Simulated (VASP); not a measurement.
# YTl (Pm-3m) in VASP: notebook, part 2 of 3

VASP 6.6.1.

### 4 Single point, BLYP+D3(BJ)

This run uses another cell than the first one, of 26.31 Å³/atom, 1.036 times its volume.

Contents of INCAR:

```
SYSTEM = YTl
  AGGAC = 1.0
  AGGAX = 1.0
  ALDAC = 0.0
  ALDAX = 1.0
  ALGO = Normal
  EDIFF = 1E-6
  ENCUT = 500
  GGA = B5
  GGA_COMPAT = .FALSE.
  ISIF = 2
  ISMEAR = 1
  IVDW = 12
  LASPH = .TRUE.
  LCHARG = .TRUE.
  LELF = .TRUE.
  LREAL = .FALSE.
  LVHAR = .TRUE.
  LWAVE = .FALSE.
  NBANDS = 19
  NELM = 120
  PREC = Accurate
  SIGMA = 0.15
  VDW_A1 = 0.4298
  VDW_A2 = 4.2359
  VDW_S6 = 1.0
  VDW_S8 = 2.6996
```

Contents of KPOINTS:

```
k-points
0
G
  5 5 5
  0 0 0
```

Contents of POSCAR:

```
YTl
1.0
    3.7475205215      0.0000000000      0.0000000000
    0.0000000000      3.7475205215      0.0000000000
    0.0000000000      0.0000000000      3.7475205215
Y Tl
1 1
Direct
    0.5000000000      0.5000000000      0.5000000000
    0.0000000000      0.0000000000      0.0000000000
```

Potentials or basis: VASP PAW PBE potentials, release 64 (Y_sv, Tl_d).

Launch:

```console
$ cat potpaw_PBE.64/Y_sv/POTCAR potpaw_PBE.64/Tl_d/POTCAR > POTCAR
$ mpirun -np 1 vasp_std > vasp.out
```

OUTCAR:

```text
SYSTEM = YTl
   EDIFF = 1E-6
   ENCUT = 500
   GGA = B5
   ISIF = 2
   ISMEAR = 1
   IVDW = 12
   LASPH = .TRUE.
   LREAL = .FALSE.
   NELM = 120
   PREC = Accurate
 IVDW          = 12

 ion  position               nearest neighbor table
   1  0.500  0.500  0.500-   2 3.25   2 3.25   2 3.25   2 3.25   2 3.25   2 3.25   2 3.25   2 3.25

   2  0.000  0.000  0.000-   1 3.25   1 3.25   1 3.25   1 3.25   1 3.25   1 3.25   1 3.25   1 3.25

  LATTYP: Found a simple cubic cell.
 ALAT       =     3.7475205215

  Lattice vectors:

 A1 = (   3.7475205215,   0.0000000000,   0.0000000000)
 A2 = (   0.0000000000,   3.7475205215,   0.0000000000)
 A3 = (   0.0000000000,   0.0000000000,   3.7475205215)

Analysis of symmetry for initial positions (statically):
=====================================================================
 Subroutine PRICEL returns:
 Original cell was already a primitive cell.

 Routine SETGRP: Setting up the symmetry group for a
 simple cubic supercell.

 Subroutine GETGRP returns: Found 48 space group operations
 (whereof 48 operations were pure point group operations)
 out of a pool of 48 trial point group operations.

The static configuration has the point symmetry O_h .

Analysis of symmetry for dynamics (positions and initial velocities):
=====================================================================
 Subroutine PRICEL returns:
 Original cell was already a primitive cell.

 Routine SETGRP: Setting up the symmetry group for a
 simple cubic supercell.

 Subroutine GETGRP returns: Found 48 space group operations
 (whereof 48 operations were pure point group operations)
 out of a pool of 48 trial point group operations.

The dynamic configuration has the point symmetry O_h .

 Subroutine INISYM returns: Found 48 space group operations
 (whereof 48 operations are pure point group operations),
 and found     1 'primitive' translations

----------------------------------------------------------------------------------------

                                     Primitive cell

  volume of cell :      52.6298

  direct lattice vectors                    reciprocal lattice vectors
     3.747520521  0.000000000  0.000000000     0.266843102  0.000000000  0.000000000
     0.000000000  3.747520521  0.000000000     0.000000000  0.266843102  0.000000000
     0.000000000  0.000000000  3.747520521     0.000000000  0.000000000  0.266843102

  length of vectors
     3.747520521  3.747520521  3.747520521     0.266843102  0.266843102  0.266843102

  position of ions in fractional coordinates (direct lattice)
     0.500000000  0.500000000  0.500000000
     0.000000000  0.000000000  0.000000000

  ion indices of the primitive-cell ions
   primitive index   ion index
                 1           1
                 2           2

----------------------------------------------------------------------------------------

 KPOINTS: k-points

Automatic generation of k-mesh.
 Grid dimensions read from file:
 generate k-points for:    5    5    5

 Generating k-lattice:

  Cartesian coordinates                     Fractional coordinates (reciprocal lattice)
     0.053368620  0.000000000  0.000000000     0.200000000  0.000000000  0.000000000
     0.000000000  0.053368620  0.000000000     0.000000000  0.200000000  0.000000000
     0.000000000  0.000000000  0.053368620     0.000000000  0.000000000  0.200000000

  Length of vectors
     0.053368620  0.053368620  0.053368620

  Shift w.r.t. Gamma in fractional coordinates (k-lattice)
     0.000000000  0.000000000  0.000000000

 Subroutine IBZKPT returns following result:
 ===========================================

 Found     10 irreducible k-points:

 Following reciprocal coordinates:
            Coordinates               Weight
  0.000000  0.000000  0.000000      1.000000
  0.200000  0.000000  0.000000      6.000000
  0.400000  0.000000  0.000000      6.000000
  0.200000  0.200000  0.000000     12.000000
  0.400000  0.200000  0.000000     24.000000
  0.400000  0.400000  0.000000     12.000000
  0.200000  0.200000  0.200000      8.000000
  0.400000  0.200000  0.200000     24.000000
  0.400000  0.400000  0.200000     24.000000
  0.400000  0.400000  0.400000      8.000000
   k-points           NKPTS =     10   k-points in BZ     NKDIM =     10   number of bands    NBANDS=     19
   number of dos      NEDOS =    301   number of ions     NIONS =      2
   total plane-waves  NPLWV =  21952
   dimension x,y,z NGX =    28 NGY =   28 NGZ =   28
   dimension x,y,z NGXF=    56 NGYF=   56 NGZF=   56
   ions per type =               1   1
   NGX,Y,Z   is equivalent  to a cutoff of  12.42, 12.42, 12.42 a.u.
   NGXF,Y,Z  is equivalent  to a cutoff of  24.84, 24.84, 24.84 a.u.
 SYSTEM =  YTl
   PREC   = accura    normal or accurate (medium, high low for compatibility)
   ISTART =      0    job   : 0-new  1-cont  2-samecut
   ICHARG =      2    charge: 1-file 2-atom 10-const
   ISPIN  =      1    spin polarized calculation?
   LNONCOLLINEAR =      F non collinear calculations
   LSORBIT =      F    spin-orbit coupling
   LASPH  =      T    aspherical Exc in radial PAW
   ENCUT  =  500.0 eV  36.75 Ry    6.06 a.u.   6.83  6.83  6.83*2*pi/ulx,y,z
   NELM   =    120;   NELMIN=  2; NELMDL= -5     # of ELM steps
   EDIFF  = 0.1E-05   stopping-criterion for ELM
   LREAL  =      F    real-space projection
   EDIFFG = 0.1E-04   stopping-criterion for IOM
   NSW    =      0    number of steps for IOM
   IBRION =     -1    ionic relax: 0-MD 1-quasi-New 2-CG
   NFREE  =      0    steps in history (QN), initial steepest desc. (CG)
   ISIF   =      2    stress and relaxation
   ISYM   =      2    0-nonsym 1-usesym 2-fastsym
   POTIM  = 0.5000    time-step for ionic-motion
   TEBEG  =    0.0;   TEEND  =   0.0 temperature during run
   PSTRESS=    0.0 pullay stress
   NELECT =      24.0000    total number of electrons
   NUPDOWN=      -1.0000    fix difference up-down
   EMIN   =  10.00;   EMAX   =-10.00  energy-range for DOS
   EFERMI =   0.00;   METHOD = LEGACY
   ISMEAR =     1;   SIGMA  =   0.15  broadening in eV -4-tet -1-fermi 0-gaus
   EFERMI_NEDOS =   21; number of points for ismear=-14 and -15
   IALGO  =     38    algorithm
   IMIX   =      4    mixing-type and parameters
     AMIX     =   0.40;   BMIX     =  1.00
     AMIX_MAG =   1.60;   BMIX_MAG =  1.00
  volume/ion in A,a.u.               =      26.31       177.58
  Fermi-wavevector in a.u.,A,eV,Ry     =   1.260089  2.381223 21.603661  1.587824
  Thomas-Fermi vector in A             =   2.393616
   LORBIT       =      0    0 simple, 1 ext, 2 COOP (PROOUT), +10 PAW based schemes
   GGA     = B5    functional components
   LHFCALC =     F    Hartree Fock is set to
   AEXX    =    0.0000 exact exchange contribution
   IVDW    =    12    specifies the selected vdW correction
   LEPSILON=     F    determine dielectric tensor
   LRPA    =     F    only Hartree local field effects (RPA)
 non-spin polarized calculation
 Methfessel and Paxton  Order N= 1 SIGMA  =   0.15
  energy-cutoff  :      500.00
  volume of cell :       52.63
 maximum number of plane-waves:      1357
 NGX is ok and might be reduce to    28
   NGX = 13   NGY = 13   NGZ = 13

 number of electron      24.0000012 magnetization

 Free energy of the ion-electron system (eV)
  ---------------------------------------------------
  ext. energy  EPLUGINS =         0.00000000
  ---------------------------------------------------
  free energy    TOTEN  =        -7.69802423 eV

  energy without entropy =       -7.69336101  energy(sigma->0) =       -7.69646982

 E-fermi :   6.5147     XC(G=0):  -9.9197

 val. band max:        6.4480407343   @ k =   0.4000   0.2000   0.0000
 cond. band min:       6.5410892300   @ k =   0.0000   0.0000   0.0000
 fundamental gap:      0.0930484957
 Fermi energy:         6.5146875722

 k-point     1 :       0.0000    0.0000    0.0000
  band No.  band energies     occupation
      1     -36.5393      2.00000
      2     -16.5286      2.00000
      3     -16.5286      2.00000
      4     -16.5286      2.00000
      5      -5.0287      2.00000
      6      -5.0287      2.00000
[... 11 lines left out ...]
     18       9.9733      0.00000
     19      12.3437      0.00000
[... 177 lines left out ...]
 k-point    10 :       0.4000    0.4000    0.4000
  band No.  band energies     occupation
      1     -36.5051      2.00000
      2     -16.6759      2.00000
      3     -16.6759      2.00000
      4     -16.6757      2.00000
      5      -4.9459      2.00000
      6      -4.9143      2.00000
[... 11 lines left out ...]
     18      12.4517      0.00000
     19      13.8491      0.00000

------------------------ aborting loop because EDIFF is reached ----------------------------------------

 Edisp (eV)   -1.95727

 E8    (eV) :    -1.5609

  FORCE on cell =-STRESS in cart. coord.  units (eV):
  Direction    XX          YY          ZZ          XY          YZ          ZX
  --------------------------------------------------------------------------------------
  -------------------------------------------------------------------------------------
  Total       0.03471     0.03471     0.03471    -0.00000     0.00000    -0.00000
  in kB       1.05672     1.05672     1.05672    -0.00000     0.00000    -0.00000
  external pressure =        1.06 kB  Pullay stress =        0.00 kB

 VOLUME and BASIS-vectors are now :
 -----------------------------------------------------------------------------
  energy-cutoff  :      500.00
  volume of cell :       52.63
      direct lattice vectors                 reciprocal lattice vectors
     3.747520521  0.000000000  0.000000000     0.266843102  0.000000000  0.000000000
     0.000000000  3.747520521  0.000000000     0.000000000  0.266843102  0.000000000
     0.000000000  0.000000000  3.747520521     0.000000000  0.000000000  0.266843102

 POSITION                                       TOTAL-FORCE (eV/Angst)
 -----------------------------------------------------------------------------------
      1.87376      1.87376      1.87376         0.000000      0.000000      0.000000
      0.00000      0.00000      0.00000         0.000000      0.000000      0.000000
 -----------------------------------------------------------------------------------
    total drift:                               -0.000000      0.000000      0.000000

  FREE ENERGIE OF THE ION-ELECTRON SYSTEM (eV)
  ---------------------------------------------------
  free  energy   TOTEN  =        -9.6552923795 eV

  energy  without entropy=       -9.6506291591  energy(sigma->0) =       -9.65373797
```

OSZICAR:

```text
N       E                     dE             d eps       ncg     rms          rms(c)
DAV:   1     0.114808427767E+03    0.11481E+03   -0.12280E+04   380   0.116E+03
DAV:   2    -0.288292830564E+01   -0.11769E+03   -0.11528E+03   435   0.283E+02
DAV:   3    -0.807206390354E+01   -0.51891E+01   -0.51315E+01   597   0.411E+01
DAV:   4    -0.823282997361E+01   -0.16077E+00   -0.16043E+00   479   0.582E+00
DAV:   5    -0.823618711326E+01   -0.33571E-02   -0.33570E-02   440   0.707E-01    0.250E+01
DAV:   6    -0.778172780492E+01    0.45446E+00   -0.53741E-01   415   0.465E+00    0.161E+01
DAV:   7    -0.772321477952E+01    0.58513E-01   -0.72283E-01   449   0.502E+00    0.207E+00
DAV:   8    -0.770561060171E+01    0.17604E-01   -0.23211E-01   407   0.266E+00    0.514E-01
DAV:   9    -0.769882576981E+01    0.67848E-02   -0.14030E-02   404   0.642E-01    0.314E-01
DAV:  10    -0.769837357783E+01    0.45219E-03   -0.86042E-03   413   0.440E-01    0.404E-01
DAV:  11    -0.769810384613E+01    0.26973E-03   -0.65844E-04   410   0.138E-01    0.176E-01
DAV:  12    -0.769802111185E+01    0.82734E-04   -0.37357E-04   480   0.987E-02    0.647E-03
DAV:  13    -0.769802441454E+01   -0.33027E-05   -0.21281E-05   479   0.212E-02    0.172E-02
DAV:  14    -0.769802423105E+01    0.18349E-06   -0.14635E-06   338   0.767E-03
   1 F= -.96552924E+01 E0= -.96537380E+01  d E =-.466322E-02
```

Run time: 18 s. Hardware: 1 thread of Intel Xeon Platinum 8375C at 2.90GHz (Ice Lake), shared host; peak memory 0.17 GiB.

Results:

| Property | Result |
| --- | --- |
| Free energy | -9.6553 eV |
| Pressure | 0.1 GPa |
| Band gap on the k mesh | zero (band 12 reaches 6.64 eV, above the bottom of band 13 at 5.69 eV) |
| Dispersion energy per atom | -0.979 eV |

Caveat: the PAW data sets were made with another functional, which shifts forces and pressure a little; spin-orbit coupling is left out, which moves the levels of the heavy elements; pairwise dispersion overbinds metals, which lowers pressure and volume.

[end of part 2 of 3]
